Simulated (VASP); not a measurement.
Input of a VASP 6.6.1 run:

Contents of INCAR:

```
PREC = Accurate ; ENCUT = 350
EDIFF = 1E-7 ; ISMEAR = 0
SIGMA = 0.02 ; LREAL = False
LASPH = True ; NELM = 100
ALGO = Normal ; ISIF = 2
LWAVE = False ; LCHARG = True
GGA = PE ; LELF = True
LVHAR = True
```

Contents of KPOINTS:

```
Automatic mesh
0
Gamma
  3 3 3
```

The input POSCAR:

```
TlI
1.0
    4.1980000000      0.0000000000      0.0000000000
    0.0000000000      4.1980000000      0.0000000000
    0.0000000000      0.0000000000      4.1980000000
Tl I
1 1
Direct
    0.0000000000      0.0000000000      0.0000000000
    0.5000000000      0.5000000000      0.5000000000
```

Potentials or basis: VASP PAW PBE potentials, release 64 (Tl_d_GW, I_GW).

Run with:

```bash
$ cat potpaw_PBE.64/Tl_d_GW/POTCAR potpaw_PBE.64/I_GW/POTCAR > POTCAR
$ mpirun -np 1 vasp_std > vasp.out
```

**Question.** Predict the band gap on the k mesh.

**Answer.** 3.13 eV, indirect (least direct gap 3.40 eV).

**Question.** Estimate the pressure.

**Answer.** 0.8 GPa.

Caveat: the k mesh is coarse (spacing up to 0.50 Å⁻¹), so the values aren't converged; spin-orbit coupling is left out, which as a rule narrows the gap of such compounds by several tenths of an eV; an odd mesh through Γ misses points on the zone boundary, where band edges often lie.

Timing: the PBE single point behind this (2 atoms in its input) took 6.4 s on one MPI rank of AMD EPYC 7R13 (Zen 3). The host was shared, so the time is rough.
